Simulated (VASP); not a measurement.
# ZnAg (Pm-3m) in VASP: notebook

The runs below take ZnAg through single point, with PBEsol.

All numbers are computed with VASP 6.6.1; they aren't measurements. Logs are shortened: lines on timing, memory, paths and dates and some standing lists are left out, and cuts for length are marked.

**1. The cell of the first run**

The structure is cubic, space group Pm-3m (No. 221). Conventional cell: a = 3.053 Å, b = 3.053 Å, c = 3.053 Å, α = 90.00°, β = 90.00°, γ = 90.00°. Zn (site symmetry m-3m) has 8 Ag at 2.64 Å and 6 Zn at 3.05 Å within 3.5 Å. Within 3.5 Å of Ag (site symmetry m-3m) lie 8 Zn at 2.64 Å and 6 Ag at 3.05 Å.

**2. Single point, PBEsol (14.22 Å³/atom)**

File INCAR:

```
SYSTEM = ZnAg
PREC = Accurate
ENCUT = 520
EDIFF = 1E-6
ISMEAR = 0
SIGMA = 0.1
LREAL = .False.
LASPH = .True.
NELM = 80
ALGO = Normal
ISIF = 2
LWAVE = .False.
LCHARG = .False.
GGA = PS
NBANDS = 18
```

File KPOINTS:

```
Automatic mesh
0
Gamma
  14 14 14
  0 0 0
```

File POSCAR:

```
ZnAg
1.0
    3.0527590524      0.0000000000      0.0000000000
    0.0000000000      3.0527590524      0.0000000000
    0.0000000000      0.0000000000      3.0527590524
Zn Ag
1 1
Direct
    0.5000000000      0.5000000000      0.5000000000
    0.0000000000      0.0000000000      0.0000000000
```

Potentials or basis: VASP PAW PBE potentials, release 64 (Zn, Ag).

Run with:

```bash
$ cat potpaw_PBE.64/Zn/POTCAR potpaw_PBE.64/Ag/POTCAR > POTCAR
$ mpirun -np 1 vasp_std > vasp.out
```

OUTCAR:

```text
SYSTEM = ZnAg
   PREC = Accurate
   ENCUT = 520
   EDIFF = 1E-6
   ISMEAR = 0
   LREAL = .False.
   LASPH = .True.
   NELM = 80
   ISIF = 2
   GGA = PS

 ion  position               nearest neighbor table
   1  0.500  0.500  0.500-   2 2.64   2 2.64   2 2.64   2 2.64   2 2.64   2 2.64   2 2.64   2 2.64

   2  0.000  0.000  0.000-   1 2.64   1 2.64   1 2.64   1 2.64   1 2.64   1 2.64   1 2.64   1 2.64

  LATTYP: Found a simple cubic cell.
 ALAT       =     3.0527590524

  Lattice vectors:

 A1 = (   3.0527590524,   0.0000000000,   0.0000000000)
 A2 = (   0.0000000000,   3.0527590524,   0.0000000000)
 A3 = (   0.0000000000,   0.0000000000,   3.0527590524)

Analysis of symmetry for initial positions (statically):
=====================================================================
 Subroutine PRICEL returns:
 Original cell was already a primitive cell.

 Routine SETGRP: Setting up the symmetry group for a
 simple cubic supercell.

 Subroutine GETGRP returns: Found 48 space group operations
 (whereof 48 operations were pure point group operations)
 out of a pool of 48 trial point group operations.

The static configuration has the point symmetry O_h .

Analysis of symmetry for dynamics (positions and initial velocities):
=====================================================================
 Subroutine PRICEL returns:
 Original cell was already a primitive cell.

 Routine SETGRP: Setting up the symmetry group for a
 simple cubic supercell.

 Subroutine GETGRP returns: Found 48 space group operations
 (whereof 48 operations were pure point group operations)
 out of a pool of 48 trial point group operations.

The dynamic configuration has the point symmetry O_h .

 Subroutine INISYM returns: Found 48 space group operations
 (whereof 48 operations are pure point group operations),
 and found     1 'primitive' translations

----------------------------------------------------------------------------------------

                                     Primitive cell

  volume of cell :      28.4497

  direct lattice vectors                    reciprocal lattice vectors
     3.052759052  0.000000000  0.000000000     0.327572528  0.000000000  0.000000000
     0.000000000  3.052759052  0.000000000     0.000000000  0.327572528  0.000000000
     0.000000000  0.000000000  3.052759052     0.000000000  0.000000000  0.327572528

  length of vectors
     3.052759052  3.052759052  3.052759052     0.327572528  0.327572528  0.327572528

  position of ions in fractional coordinates (direct lattice)
     0.500000000  0.500000000  0.500000000
     0.000000000  0.000000000  0.000000000

  ion indices of the primitive-cell ions
   primitive index   ion index
                 1           1
                 2           2

----------------------------------------------------------------------------------------

 KPOINTS: Automatic mesh

Automatic generation of k-mesh.
 Grid dimensions read from file:
 generate k-points for:   14   14   14

 Generating k-lattice:

  Cartesian coordinates                     Fractional coordinates (reciprocal lattice)
     0.023398038  0.000000000  0.000000000     0.071428571  0.000000000  0.000000000
     0.000000000  0.023398038  0.000000000     0.000000000  0.071428571  0.000000000
     0.000000000  0.000000000  0.023398038     0.000000000  0.000000000  0.071428571

  Length of vectors
     0.023398038  0.023398038  0.023398038

  Shift w.r.t. Gamma in fractional coordinates (k-lattice)
     0.000000000  0.000000000  0.000000000

 Subroutine IBZKPT returns following result:
 ===========================================

 Found    120 irreducible k-points:

 Following reciprocal coordinates:
            Coordinates               Weight
  0.000000  0.000000  0.000000      1.000000
  0.071429  0.000000  0.000000      6.000000
  0.142857  0.000000  0.000000      6.000000
  0.214286  0.000000  0.000000      6.000000
  0.285714  0.000000  0.000000      6.000000
  0.357143  0.000000  0.000000      6.000000
[... 16 lines left out ...]
  0.285714  0.214286  0.000000     24.000000
  0.357143  0.214286  0.000000     24.000000
 [... further k-points ...]
   k-points           NKPTS =    120   k-points in BZ     NKDIM =    120   number of bands    NBANDS=     18
   number of dos      NEDOS =    301   number of ions     NIONS =      2
   total plane-waves  NPLWV =  13824
   dimension x,y,z NGX =    24 NGY =   24 NGZ =   24
   dimension x,y,z NGXF=    48 NGYF=   48 NGZF=   48
   ions per type =               1   1
   NGX,Y,Z   is equivalent  to a cutoff of  13.07, 13.07, 13.07 a.u.
   NGXF,Y,Z  is equivalent  to a cutoff of  26.14, 26.14, 26.14 a.u.
 SYSTEM =  ZnAg
   PREC   = accura    normal or accurate (medium, high low for compatibility)
   ISTART =      0    job   : 0-new  1-cont  2-samecut
   ICHARG =      2    charge: 1-file 2-atom 10-const
   ISPIN  =      1    spin polarized calculation?
   LNONCOLLINEAR =      F non collinear calculations
   LSORBIT =      F    spin-orbit coupling
   LASPH  =      T    aspherical Exc in radial PAW
   ENCUT  =  520.0 eV  38.22 Ry    6.18 a.u.   5.68  5.68  5.68*2*pi/ulx,y,z
   NELM   =     80;   NELMIN=  2; NELMDL= -5     # of ELM steps
   EDIFF  = 0.1E-05   stopping-criterion for ELM
   LREAL  =      F    real-space projection
   EDIFFG = 0.1E-04   stopping-criterion for IOM
   NSW    =      0    number of steps for IOM
   IBRION =     -1    ionic relax: 0-MD 1-quasi-New 2-CG
   NFREE  =      0    steps in history (QN), initial steepest desc. (CG)
   ISIF   =      2    stress and relaxation
   ISYM   =      2    0-nonsym 1-usesym 2-fastsym
   POTIM  = 0.5000    time-step for ionic-motion
   TEBEG  =    0.0;   TEEND  =   0.0 temperature during run
   PSTRESS=    0.0 pullay stress
   NELECT =      23.0000    total number of electrons
   NUPDOWN=      -1.0000    fix difference up-down
   EMIN   =  10.00;   EMAX   =-10.00  energy-range for DOS
   EFERMI =   0.00;   METHOD = LEGACY
   ISMEAR =     0;   SIGMA  =   0.10  broadening in eV -4-tet -1-fermi 0-gaus
   EFERMI_NEDOS =   21; number of points for ismear=-14 and -15
   IALGO  =     38    algorithm
   IMIX   =      4    mixing-type and parameters
     AMIX     =   0.40;   BMIX     =  1.00
     AMIX_MAG =   1.60;   BMIX_MAG =  1.00
  volume/ion in A,a.u.               =      14.22        95.99
  Fermi-wavevector in a.u.,A,eV,Ry     =   1.525076  2.881976 31.645217  2.325858
  Thomas-Fermi vector in A             =   2.633296
   LORBIT       =      0    0 simple, 1 ext, 2 COOP (PROOUT), +10 PAW based schemes
   GGA     = PS    functional components
   LHFCALC =     F    Hartree Fock is set to
   AEXX    =    0.0000 exact exchange contribution
   IVDW    =     0    specifies the selected vdW correction
   LEPSILON=     F    determine dielectric tensor
   LRPA    =     F    only Hartree local field effects (RPA)
 non-spin polarized calculation
 Gauss-broadening in eV      SIGMA  =   0.10
  energy-cutoff  :      520.00
  volume of cell :       28.45
 maximum number of plane-waves:       784
 NGX is ok and might be reduce to    24
   NGX = 11   NGY = 11   NGZ = 11

 number of electron      22.9999995 magnetization

 Free energy of the ion-electron system (eV)
  ---------------------------------------------------
  ext. energy  EPLUGINS =         0.00000000
  ---------------------------------------------------
  free energy    TOTEN  =        -4.97550844 eV

  energy without entropy =       -4.97420366  energy(sigma->0) =       -4.97485605

 E-fermi :   7.3945     XC(G=0): -12.8187

 val. band max:        7.2488756999   @ k =   0.5000   0.5000   0.2143
 cond. band min:       7.4178989029   @ k =   0.4286   0.3571   0.2143
 fundamental gap:      0.1690232030
 Fermi energy:         7.3944616092

 k-point     1 :       0.0000    0.0000    0.0000
  band No.  band energies     occupation
      1      -2.9620      2.00000
      2      -1.0074      2.00000
      3      -1.0074      2.00000
      4      -0.1948      2.00000
      5      -0.1948      2.00000
      6      -0.1948      2.00000
[... 10 lines left out ...]
     17      19.1046      0.00000
     18      27.1274      0.00000

 k-point     2 :       0.0714    0.0000    0.0000
  band No.  band energies     occupation
      1      -2.8708      2.00000
      2      -0.9853      2.00000
      3      -0.9777      2.00000
      4      -0.1959      2.00000
      5      -0.1959      2.00000
      6      -0.1857      2.00000
[... 10 lines left out ...]
     17      19.9207      0.00000
     18      26.7818      0.00000

 k-point     3 :       0.1429    0.0000    0.0000
  band No.  band energies     occupation
      1      -2.6016      2.00000
      2      -0.9213      2.00000
      3      -0.8939      2.00000
      4      -0.1984      2.00000
      5      -0.1984      2.00000
      6      -0.1598      2.00000
[... 10 lines left out ...]
     17      21.8442      0.00000
     18      26.0076      0.00000

 k-point     4 :       0.2143    0.0000    0.0000
  band No.  band energies     occupation
      1      -2.1689      2.00000
      2      -0.8229      2.00000
      3      -0.7698      2.00000
      4      -0.2006      2.00000
      5      -0.2006      2.00000
      6      -0.1215      2.00000
[... 10 lines left out ...]
     17      24.1830      0.00000
     18      25.2382      0.00000

 k-point     5 :       0.2857    0.0000    0.0000
  band No.  band energies     occupation
      1      -1.6078      2.00000
      2      -0.7035      2.00000
      3      -0.6191      2.00000
      4      -0.2007      2.00000
      5      -0.2007      2.00000
      6      -0.0777      2.00000
[... 10 lines left out ...]
     17      23.8048      0.00000
     18      23.8048      0.00000

 k-point     6 :       0.3571    0.0000    0.0000
  band No.  band energies     occupation
      1      -1.0193      2.00000
      2      -0.5834      2.00000
      3      -0.4187      2.00000
      4      -0.1983      2.00000
      5      -0.1983      2.00000
      6      -0.0370      2.00000
[... 10 lines left out ...]
     17      22.1847      0.00000
     18      22.1847      0.00000

 k-point     7 :       0.4286    0.0000    0.0000
  band No.  band energies     occupation
      1      -0.6746      2.00000
      2      -0.4909      2.00000
      3      -0.1949      2.00000
      4      -0.1949      2.00000
      5      -0.0451      2.00000
      6      -0.0080      2.00000
[... 10 lines left out ...]
     17      20.6195      0.00000
     18      20.6195      0.00000

 k-point     8 :       0.5000    0.0000    0.0000
  band No.  band energies     occupation
      1      -0.5984      2.00000
      2      -0.4554      2.00000
      3      -0.1934      2.00000
      4      -0.1934      2.00000
      5       0.0024      2.00000
      6       0.2102      2.00000
[... 10 lines left out ...]
     17      19.4459      0.00000
     18      20.0301      0.00000
[... 229 lines left out ...]
     17      22.4126      0.00000
     18      22.5088      0.00000

 k-point    20 :       0.4286    0.1429    0.0000
  band No.  band energies     occupation
      1      -0.7202      2.00000
      2      -0.5241      2.00000
      3      -0.3784      2.00000
      4      -0.2815      2.00000
      5      -0.1240      2.00000
      6       0.4593      2.00000
[... 10 lines left out ...]
     17      20.9340      0.00000
     18      22.6121      0.00000

 k-point    21 :       0.5000    0.1429    0.0000
  band No.  band energies     occupation
      1      -0.6522      2.00000
      2      -0.5017      2.00000
      3      -0.3699      2.00000
      4      -0.2703      2.00000
      5      -0.1408      2.00000
      6       0.7492      2.00000
[... 10 lines left out ...]
     17      19.9841      0.00000
     18      22.5771      0.00000

 k-point    22 :       0.2143    0.2143    0.0000
  band No.  band energies     occupation
      1      -1.5399      2.00000
      2      -0.7187      2.00000
      3      -0.5495      2.00000
      4      -0.3391      2.00000
      5      -0.1383      2.00000
      6      -0.0802      2.00000
[... 10 lines left out ...]
     17      23.7862      0.00000
     18      24.5426      0.00000

 k-point    23 :       0.2857    0.2143    0.0000
  band No.  band energies     occupation
      1      -1.2000      2.00000
      2      -0.6759      2.00000
      3      -0.4140      2.00000
      4      -0.3717      2.00000
      5      -0.1145      2.00000
      6       0.0122      2.00000
[... 10 lines left out ...]
     17      23.7003      0.00000
     18      24.0907      0.00000

 k-point    24 :       0.3571    0.2143    0.0000
  band No.  band energies     occupation
      1      -0.9565      2.00000
      2      -0.6539      2.00000
      3      -0.3815      2.00000
      4      -0.3076      2.00000
      5      -0.1717      2.00000
      6       0.3315      2.00000
[... 10 lines left out ...]
     17      22.6479      0.00000
     18      22.9589      0.00000

 [... further k-points ...]
[... 5 lines left out ...]
  --------------------------------------------------------------------------------------
  -------------------------------------------------------------------------------------
  Total        1.5444171      1.5444171      1.5444171      0.0000000     -0.0000000      0.0000000
  in kB       86.9756313     86.9756313     86.9756313      0.0000000     -0.0000000      0.0000000
  external PRESSURE =      86.9756313 kB  Pullay stress =       0.0000000 kB

 VOLUME and BASIS-vectors are now :
 -----------------------------------------------------------------------------
  energy-cutoff  :      520.00
  volume of cell :       28.45
      direct lattice vectors                 reciprocal lattice vectors
     3.052759052  0.000000000  0.000000000     0.327572528  0.000000000  0.000000000
     0.000000000  3.052759052  0.000000000     0.000000000  0.327572528  0.000000000
     0.000000000  0.000000000  3.052759052     0.000000000  0.000000000  0.327572528

 POSITION                                       TOTAL-FORCE (eV/Angst)
 -----------------------------------------------------------------------------------
      1.52638      1.52638      1.52638         0.000000      0.000000      0.000000
      0.00000      0.00000      0.00000         0.000000      0.000000      0.000000
 -----------------------------------------------------------------------------------
    total drift:                                0.000000      0.000000     -0.000000

  FREE ENERGIE OF THE ION-ELECTRON SYSTEM (eV)
  ---------------------------------------------------
  free  energy   TOTEN  =        -4.9755084354 eV

  energy  without entropy=       -4.9742036645  energy(sigma->0) =       -4.97485605
```

Wall time 63 s (1 thread of AMD EPYC 7R13, shared host); peak memory 0.16 GiB.

Results:

```yaml
Free_energy: -4.9755 eV
Pressure: 8.7 GPa
Band_gap_on_the_k_mesh: zero (an odd number of electrons rules out a gap without spin polarisation)
```

Caveat: the cell stands under pressure; the PAW data sets were made with another functional, which shifts forces and pressure a little.

**3. Single point, PBEsol (14.68 Å³/atom)**

This run uses another cell than the first one, of 14.68 Å³/atom.

File INCAR:

```
SYSTEM = ZnAg
PREC = Accurate
ENCUT = 520
EDIFF = 1E-7
ISMEAR = 0
SIGMA = 0.1
LREAL = .FALSE.
LASPH = .TRUE.
NELM = 60
ALGO = Normal
ISIF = 2
LWAVE = .FALSE.
LCHARG = .FALSE.
GGA = PS
NBANDS = 18
```

File KPOINTS:

```
Automatic mesh
0
G
  14 14 14
  0 0 0
```

File POSCAR:

```
ZnAg
1.0
    3.0848957199      0.0000000000      0.0000000000
    0.0000000000      3.0848957199      0.0000000000
    0.0000000000      0.0000000000      3.0848957199
Zn Ag
1 1
Direct
    0.5000000000      0.5000000000      0.5000000000
    0.0000000000      0.0000000000      0.0000000000
```

Potentials or basis: VASP PAW PBE potentials, release 64 (Zn, Ag).

Run with:

```bash
$ cat potpaw_PBE.64/Zn/POTCAR potpaw_PBE.64/Ag/POTCAR > POTCAR
$ mpirun -np 1 vasp_std > vasp.out
```

Wall time 66 s (1 thread of AMD EPYC 7R13, shared host); peak memory 0.16 GiB.

Results (log left out):

```yaml
Free_energy: -5.0113 eV
Pressure: 4.0 GPa
Band_gap_on_the_k_mesh: zero (an odd number of electrons rules out a gap without spin polarisation)
```

Levels at points of the mesh, in eV from the Fermi level:
| k point | band 9 | band 10 | band 11 | band 12 | band 13 | band 14 | band 15 | band 16 |
| --- | --- | --- | --- | --- | --- | --- | --- | --- |
| (0.00, 0.00, 0.00) | -4.48 | -4.48 | -4.48 | 5.42 | 5.42 | 5.42 | 11.18 | 11.50 |
| (0.50, 0.00, 0.00) | -5.42 | -5.42 | -4.66 | -2.71 | 11.00 | 11.00 | 11.09 | 11.83 |
| (0.50, 0.50, 0.00) | -4.67 | -4.10 | -1.92 | -1.92 | 1.71 | 2.42 | 11.18 | 13.52 |
| (0.50, 0.50, 0.50) | -4.06 | -4.06 | 1.89 | 4.15 | 4.15 | 4.15 | 4.94 | 4.94 |

Caveat: the cell stands under pressure; the PAW data sets were made with another functional, which shifts forces and pressure a little.
